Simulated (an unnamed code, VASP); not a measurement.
**As2S3 (Orpiment) in two plane-wave programs**

Wanted: the spread between two codes on one cell, functional and k mesh. The structure shown is the end of the unnamed-code relaxation below.

Calculated with the unnamed code; plane waves, with VASP 6.6.1 beside it; PBEsol with D3(BJ).

### 1. The starting structure

The structure is monoclinic, space group P2_1/c (No. 14). The conventional cell has a = 3.802 Å, b = 8.962 Å, c = 12.039 Å, α = 90.00°, β = 107.91°, γ = 90.00°. Nearest to As lie 3 S at 2.29 to 2.34 Å. Nearest to As lie 3 S at 2.25 to 2.33 Å. Nearest to S lie 2 As at 2.25 to 2.29 Å. Nearest to S lie 2 As at 2.29 to 2.33 Å. S has 2 As at 2.33 to 2.34 Å nearest. Farther neighbours and most contacts between anions are not listed.

### 2. The unnamed code: relaxation, PBEsol with D3(BJ)

The unnamed code runs on its default PAW (the set named soft_2) files.

This run makes the geometry at which the two programs are then compared.

Input file input.yaml:

```yaml
crystal:
  lattice:
    - [3.8127507932, 0.0, -0.0039287806]
    - [0.0, 8.9715750441, 0.0]
    - [-3.7013869387, 0.0, 11.413191973]
  atoms:
    - { symbol: As, position: [0.3693335393, 0.1877582056, 0.2602243502] }
    - { symbol: As, position: [0.6306664607, 0.6877582056, 0.2397756498] }
    - { symbol: As, position: [0.6306664607, 0.8122417944, 0.7397756498] }
    - { symbol: As, position: [0.3693335393, 0.3122417944, 0.7602243502] }
    - { symbol: As, position: [0.1005161366, 0.3265516873, 0.4888291264] }
    - { symbol: As, position: [0.8994838634, 0.8265516873, 0.0111708736] }
    - { symbol: As, position: [0.8994838634, 0.6734483127, 0.5111708736] }
    - { symbol: As, position: [0.1005161366, 0.1734483127, 0.9888291264] }
    - { symbol: S, position: [0.8966070301, 0.1104970299, 0.3981950118] }
    - { symbol: S, position: [0.1033929699, 0.6104970299, 0.1018049882] }
    - { symbol: S, position: [0.1033929699, 0.8895029701, 0.6018049882] }
    - { symbol: S, position: [0.8966070301, 0.3895029701, 0.8981950118] }
    - { symbol: S, position: [0.3414434569, 0.4127279912, 0.3454920537] }
    - { symbol: S, position: [0.6585565431, 0.9127279912, 0.1545079463] }
    - { symbol: S, position: [0.6585565431, 0.5872720088, 0.6545079463] }
    - { symbol: S, position: [0.3414434569, 0.0872720088, 0.8454920537] }
    - { symbol: S, position: [0.583822366, 0.3005607459, 0.1196284883] }
    - { symbol: S, position: [0.416177634, 0.8005607459, 0.3803715117] }
    - { symbol: S, position: [0.416177634, 0.6994392541, 0.8803715117] }
    - { symbol: S, position: [0.583822366, 0.1994392541, 0.6196284883] }
kpoints:
  mp_grid: { grid: [8, 4, 2] }
hamiltonian:
  xc: pbesol
  dispersion: d3bj
scf:
  occupations: { method: fixed }
output:
  forces: true
  stress: true
  eigenvalues: true
relax:
  adjacent_minimum: "off"
  f_tol: 0.001
  max_steps: 60
  cell: { stress_tol: 0.01, fix: [volume] }
```

Started as:

```sh
dft run input.yaml --threads 16 --pin off --max-ram 61440MiB --backend cuda --events-out ev --progress --plain --runs-dir out --max-vram 78GiB
```

Numbers of over 12 decimals in the logs are rounded to 6 here.

The program printed:

```text
Engine: dft, aarch64-unknown-linux-gnu
Pseudopotentials: kind: paw
Pseudopotential: As, paw, valence charge 15, recommended cutoff 420 eV (normal), As.paw
Pseudopotential: S, paw, valence charge 6, recommended cutoff 420 eV (normal), S.paw
Functional definition: PBEsol
  exchange = pbesol_x
  correlation = pbesol_c
device memory: the entry about to start is reckoned to put 11.3 GiB on a device that reports 101.9 GiB free (of which the cap on the GPU budget leaves the run 78.0 GiB)
GPU FFT provider: cuFFT
GPU libraries: cuBLAS 13.8.1, cuFFT 12.4.0, cuSOLVER 12.3.2
GPU matrix products: emulated (plane waves: as basis.precision tells), large ones in fixed point in workspaces of 1.00 GiB
Crystal: 20 atoms, lattice volume = 390.274 Å³
Basis set: ecut = 420 eV, 7631 PW (Γ), exchange–correlation on 54×120×162 points (8 copies of the dense FFT grid, shifted against one another)
[...]
k-points: 30 of 64
[...]
- { symbol: S, position: [0.659046, 0.913727, 0.154651] }
    - { symbol: S, position: [0.659046, 0.586273, 0.654651] }
    - { symbol: S, position: [0.340954, 0.086273, 0.845349] }
    - { symbol: S, position: [0.585022, 0.301104, 0.119602] }
    - { symbol: S, position: [0.414978, 0.801104, 0.380398] }
    - { symbol: S, position: [0.414978, 0.698896, 0.880398] }
    - { symbol: S, position: [0.585022, 0.198896, 0.619602] }
```

Elapsed: 16 s, on 1 × NVIDIA GB200 (shared by up to 2 runs) with 16 threads of Arm Neoverse V2, shared host; peak memory 1.2 GiB.

### 3. VASP: single point, PBEsol with D3(BJ)

The same cell, functional and mesh now go to VASP, with its own data sets.

Lines of VASP's logs that name or quote its potential files are left out.

Input file INCAR:

```
SYSTEM = As2S3
PREC = Accurate
ENCUT = 500
EDIFF = 1E-06
NELM = 120
ISMEAR = 0
SIGMA = 0.01
LREAL = .FALSE.
ALGO = Normal
GGA = PS
IVDW = 12
NBANDS = 76
LORBIT = 11
LWAVE = .FALSE.
LCHARG = .FALSE.
ISIF = 2
LASPH = .TRUE.
GGA_COMPAT = .FALSE.
EFERMI = MIDGAP
KPAR = 4
```

Input file POSCAR:

```
As2S3
1.0
    3.8016423584      0.0000000000     -0.0039060353
    0.0000000000      8.9618406615      0.0000000000
   -3.6904877381      0.0000000000     11.4589372019
As S
8 12
Direct
    0.3656212567      0.1870050328      0.2599526144
    0.6343787433      0.6870050328      0.2400473856
    0.6343787433      0.8129949672      0.7400473856
    0.3656212567      0.3129949672      0.7599526144
    0.0975142711      0.3269729622      0.4890335396
    0.9024857289      0.8269729622      0.0109664604
    0.9024857289      0.6730270378      0.5109664604
    0.0975142711      0.1730270378      0.9890335396
    0.8963082747      0.1094531069      0.3981071070
    0.1036917253      0.6094531069      0.1018928930
    0.1036917253      0.8905468931      0.6018928930
    0.8963082747      0.3905468931      0.8981071070
    0.3409542907      0.4137267135      0.3453491111
    0.6590457093      0.9137267135      0.1546508889
    0.6590457093      0.5862732865      0.6546508889
    0.3409542907      0.0862732865      0.8453491111
    0.5850215112      0.3011035696      0.1196023563
    0.4149784888      0.8011035696      0.3803976437
    0.4149784888      0.6988964304      0.8803976437
    0.5850215112      0.1988964304      0.6196023563
```

Input file KPOINTS:

```
Automatic mesh
0
Gamma
8 4 2
0 0 0
```

The projector-augmented-wave data sets are As and S (PBE family, release 64).

Started as:

```sh
mpirun -np 4 vasp_std
```

The program printed:

```text
[banner, memory and clock lines left out]
running    4 mpi-ranks, on    1 nodes
 distrk:  each k-point on    1 cores,    4 groups
 distr:  one band on    1 cores,    1 groups

 POSCAR found type information on POSCAR AsS
 POSCAR found :  2 types and      20 ions
|                                                                             |
|               ----> ADVICE to this user running VASP <----                  |
|                                                                             |
|     You have a (more or less) 'large supercell' and for larger cells it     |
|     might be more efficient to use real-space projection operators.         |
|     Therefore, try LREAL= Auto in the INCAR file.                           |
|     Mind: For very accurate calculation, you might also keep the            |
|     reciprocal projection scheme (i.e. LREAL=.FALSE.).                      |
|                                                                             |

|                                                                             |
|               ----> ADVICE to this user running VASP <----                  |
|                                                                             |
|     You enforced a specific xc type in the INCAR file but a different       |
|     [... a line on the potential file left out ...]
|     I HOPE YOU KNOW WHAT YOU ARE DOING!                                     |
|                                                                             |

 LDA part: xc-table for (Slater+PW92), standard interpolation
 POSCAR, INCAR and KPOINTS ok, starting setup
 FFT: planning ... GRIDC
 FFT: planning ... GRID_SOFT
 FFT: planning ... GRID
 WAVECAR not read
 entering main loop
       N       E                     dE             d eps       ncg     rms          rms(c)
DAV:   1     0.553266521801E+03    0.55327E+03   -0.46684E+04  4560   0.125E+03
DAV:   2    -0.439566773551E+02   -0.59722E+03   -0.56659E+03  5664   0.214E+02
DAV:   3    -0.961040833314E+02   -0.52147E+02   -0.50980E+02  5504   0.644E+01
DAV:   4    -0.975767278452E+02   -0.14726E+01   -0.14572E+01  5904   0.114E+01
DAV:   5    -0.976216503666E+02   -0.44923E-01   -0.44834E-01  5752   0.194E+00    0.269E+01
DAV:   6    -0.957592144396E+02    0.18624E+01   -0.31877E+00  5280   0.556E+00    0.183E+01
DAV:   7    -0.956895537743E+02    0.69661E-01   -0.18602E+00  5408   0.348E+00    0.186E+00
DAV:   8    -0.956556765038E+02    0.33877E-01   -0.13562E-01  5560   0.119E+00    0.116E+00
DAV:   9    -0.956536874335E+02    0.19891E-02   -0.30515E-02  5432   0.483E-01    0.335E-01
DAV:  10    -0.956532194034E+02    0.46803E-03   -0.28406E-03  5728   0.177E-01    0.164E-01
DAV:  11    -0.956531560617E+02    0.63342E-04   -0.63273E-04  5544   0.814E-02    0.584E-02
DAV:  12    -0.956531529213E+02    0.31403E-05   -0.72247E-05  5584   0.300E-02    0.441E-02
DAV:  13    -0.956531521526E+02    0.76871E-06   -0.99160E-06  5880   0.105E-02
   1 F= -.10171301E+03 E0= -.10171301E+03  d E =0.000000E+00
```

From OUTCAR (step 3):

```text
ion  position               nearest neighbor table
   1  0.366  0.187  0.260-  13 2.29   9 2.29  17 2.34
   2  0.634  0.687  0.240-  14 2.29  10 2.29  18 2.34
   3  0.634  0.813  0.740-  15 2.29  11 2.29  19 2.34
   4  0.366  0.313  0.760-  16 2.29  12 2.29  20 2.34
   5  0.098  0.327  0.489-   9 2.25  20 2.33  13 2.33
   6  0.902  0.827  0.011-  10 2.25  19 2.33  14 2.33
   7  0.902  0.673  0.511-  11 2.25  18 2.33  15 2.33
   8  0.098  0.173  0.989-  12 2.25  17 2.33  16 2.33
   9  0.896  0.109  0.398-   5 2.25   1 2.29
  10  0.104  0.609  0.102-   6 2.25   2 2.29
  11  0.104  0.891  0.602-   7 2.25   3 2.29
  12  0.896  0.391  0.898-   8 2.25   4 2.29
  13  0.341  0.414  0.345-   1 2.29   5 2.33
  14  0.659  0.914  0.155-   2 2.29   6 2.33
  15  0.659  0.586  0.655-   3 2.29   7 2.33
  16  0.341  0.086  0.845-   4 2.29   8 2.33
  17  0.585  0.301  0.120-   8 2.33   1 2.34
  18  0.415  0.801  0.380-   7 2.33   2 2.34
  19  0.415  0.699  0.880-   6 2.33   3 2.34
  20  0.585  0.199  0.620-   5 2.33   4 2.34

  LATTYP: Found a simple monoclinic cell.
 ALAT       =     3.8016443650
 B/A-ratio  =     2.3573590270
 C/A-ratio  =     3.0133198563
 COS(beta)  =    -0.0086756903

 Subroutine GETGRP returns: Found  4 space group operations
 (whereof  2 operations were pure point group operations)

The static configuration has the point symmetry S_2 .
 The point group associated with its full space group is C_2h.

 Found     30 irreducible k-points:

   k-points           NKPTS =     30   k-points in BZ     NKDIM =     30   number of bands    NBANDS=     76

   dimension x,y,z NGX =    28 NGY =   70 NGZ =   90
   dimension x,y,z NGXF=    56 NGYF=  140 NGZF=  180

   ENCUT  =  500.0 eV  36.75 Ry    6.06 a.u.   6.93 16.34 21.95*2*pi/ulx,y,z

   NELECT =     112.0000    total number of electrons

 k-points in reciprocal lattice and weights: Automatic mesh
   0.00000000  0.00000000  0.00000000       0.016
   0.12500000  0.00000000  0.00000000       0.031
   0.25000000  0.00000000  0.00000000       0.031
   0.37500000  0.00000000  0.00000000       0.031
   0.50000000  0.00000000  0.00000000       0.016
   0.00000000  0.25000000  0.00000000       0.031
   0.12500000  0.25000000  0.00000000       0.062
   0.25000000  0.25000000  0.00000000       0.062
   0.37500000  0.25000000  0.00000000       0.062
[...]
0.37500000  0.50000000  0.50000000       0.031
   0.50000000  0.50000000  0.50000000       0.016

 average (electrostatic) potential at core
       1 -49.9163       2 -49.9163       3 -49.9163       4 -49.9163       5 -49.9782
       6 -49.9782       7 -49.9782       8 -49.9782       9 -86.4517      10 -86.4517
      11 -86.4517      12 -86.4517      13 -86.5365      14 -86.5365      15 -86.5365
      16 -86.5365      17 -86.3191      18 -86.3191      19 -86.3191      20 -86.3191

 E-fermi :   5.6346

 k-point     1 :       0.0000    0.0000    0.0000
  band No.  band energies     occupation
    ...
     52       4.2307      2.00000
     53       4.2528      2.00000
     54       4.4594      2.00000
     55       4.6652      2.00000
     56       4.9094      2.00000
     57       6.2454      0.00000
     58       6.5540      0.00000
     59       6.7739      0.00000
     60       6.8013      0.00000
     61       6.8790      0.00000
    ...

 k-point     2 :       0.1250    0.0000    0.0000
  band No.  band energies     occupation
    ...
     52       4.4235      2.00000
     53       4.4251      2.00000
     54       4.5208      2.00000
     55       4.6176      2.00000
     56       4.7946      2.00000
     57       6.5459      0.00000
     58       6.6784      0.00000
     59       7.0600      0.00000
     60       7.1087      0.00000
     61       7.1693      0.00000
    ...

 k-point     3 :       0.2500    0.0000    0.0000
  band No.  band energies     occupation
    ...
     52       4.3134      2.00000
     53       4.3691      2.00000
     54       4.5381      2.00000
     55       4.5428      2.00000
     56       5.0521      2.00000
     57       6.6492      0.00000
     58       7.1210      0.00000
     59       7.1652      0.00000
     60       7.3036      0.00000
     61       7.5158      0.00000
    ...

 Edisp (eV)   -6.05985

  Total       1.57557     1.66978     1.65230     0.00000     0.00000     0.02688
  in kB       6.46813     6.85491     6.78312     0.00000     0.00000     0.11034
  external pressure =        6.70 kB  Pullay stress =        0.00 kB

  energy-cutoff  :      500.00
  volume of cell :      390.27
      direct lattice vectors                 reciprocal lattice vectors
     3.801642358  0.000000000 -0.003906035     0.263131279  0.000000000  0.084744575
     0.000000000  8.961840662  0.000000000     0.000000000  0.111584220  0.000000000
    -3.690487738  0.000000000 11.458937202     0.000089694  0.000000000  0.087297015

 POSITION                                       TOTAL-FORCE (eV/Angst)
 -----------------------------------------------------------------------------------
      0.43061      1.67591      2.97735        -0.024218     -0.020493     -0.024175
      1.52579      6.15683      2.74821         0.024218     -0.020493      0.024175
     -0.31945      7.28593      8.47768         0.024218      0.020493      0.024175
     -1.41463      2.80501      8.70682        -0.024218      0.020493     -0.024175
     -1.43406      2.93028      5.60342        -0.018168      0.036284      0.023461
      3.39046      7.41120      0.12214         0.018168      0.036284     -0.023461
      1.54521      6.03156      5.85161         0.018168     -0.036284     -0.023461
     -3.27930      1.55064     11.33289        -0.018168     -0.036284      0.023461
      1.93823      0.98090      4.55838         0.010986     -0.036328      0.003761
      0.01816      5.46182      1.16718        -0.010986     -0.036328     -0.003761
     -1.82708      7.98094      6.89665        -0.010986      0.036328     -0.003761
      0.09299      3.50002     10.28785         0.010986      0.036328      0.003761
      0.02168      3.70775      3.95600         0.006238      0.029352     -0.003729
      1.93472      8.18867      1.76956        -0.006238      0.029352      0.003729
      0.08948      5.25409      7.49903        -0.006238     -0.029352      0.003729
     -1.82356      0.77317      9.68547         0.006238     -0.029352     -0.003729
      1.78265      2.69844      1.36823         0.022588      0.018653      0.001462
      0.17375      7.17936      4.35733        -0.022588      0.018653     -0.001462
     -1.67150      6.26340     10.08680        -0.022588     -0.018653     -0.001462
     -0.06259      1.78248      7.09770         0.022588     -0.018653      0.001462
 -----------------------------------------------------------------------------------
    total drift:                                0.000000     -0.000000      0.000000

  FREE ENERGIE OF THE ION-ELECTRON SYSTEM (eV)
  ---------------------------------------------------
  free  energy   TOTEN  =      -101.7130054767 eV

  energy  without entropy=     -101.7130054767  energy(sigma->0) =     -101.71300548

 total charge
# of ion       s       p       d       tot
------------------------------------------
    1        1.346   1.221   0.095   2.662
    2        1.346   1.221   0.095   2.662
    3        1.346   1.221   0.095   2.662
    4        1.346   1.221   0.095   2.662
    5        1.336   1.238   0.095   2.669
    6        1.336   1.238   0.095   2.669
    7        1.336   1.238   0.095   2.669
    8        1.336   1.238   0.095   2.669
    9        1.376   2.282   0.000   3.658
   10        1.376   2.282   0.000   3.658
   11        1.376   2.282   0.000   3.658
   12        1.376   2.282   0.000   3.658
   13        1.362   2.294   0.000   3.656
   14        1.362   2.294   0.000   3.656
   15        1.362   2.294   0.000   3.656
   16        1.362   2.294   0.000   3.656
   17        1.369   2.272   0.000   3.641
   18        1.369   2.272   0.000   3.641
   19        1.369   2.272   0.000   3.641
   20        1.369   2.272   0.000   3.641
--------------------------------------------------
tot         27.157  37.232   0.760  65.149

[... 3 further parts left out ...]
```

The run ends at a pressure of 0.67 GPa, with forces up to 0.047 eV/Å.

### 4. Differences

Known differences besides the potentials themselves: fixed occupations in the unnamed code, narrow Gaussian smearing in VASP; the data sets hold 192 valence electrons in the unnamed code (on its default PAW (the set named soft_2) files) and 112 in VASP; the cutoff is 420 eV in the unnamed code and 500 eV in VASP; the unnamed code makes its cores anew for this functional, VASP keeps those of its PBE data sets. Total energies have different zeros and are not compared.

Both answers:

```csv
quantity,unnamed code,VASP,difference
pressure (GPa),0.45,0.67,-0.22
gap on the k mesh (eV),1.153,1.165,-0.012
```

A gap on the mesh is an upper bound, since the band edges may lie between its points.

### 5. What came out

```yaml
difference_in_gap_on_the_k_mesh_single_point_pbesol_with_d3_bj: -0.012 eV
```

In words: The difference in gap on the k mesh is -0.012 eV (single point, PBEsol with D3(BJ)), within the 0.08 eV picked in this series as the mark of a large difference. The data sets hold unlike numbers of valence electrons (192 in the unnamed code and 112 in VASP), so part of the differences may come from the potentials. How closely two codes agree says nothing of how well the functional describes the real material.

[Lines on the potential files, build, host, timing and source positions are cut from VASP's logs without a mark.]

[Logs are printed without paths, hosts, clocks, repeated set-up lines and the standing remarks that a program may print on its own settings, such as how far it seeks lower states.]

[Hosts, paths, dates, database ids (printed as entryN), source tags and the programs' standing remarks are cut or masked in the printed files.]

[VASP runs that did not converge can be left out without a line of their own.]
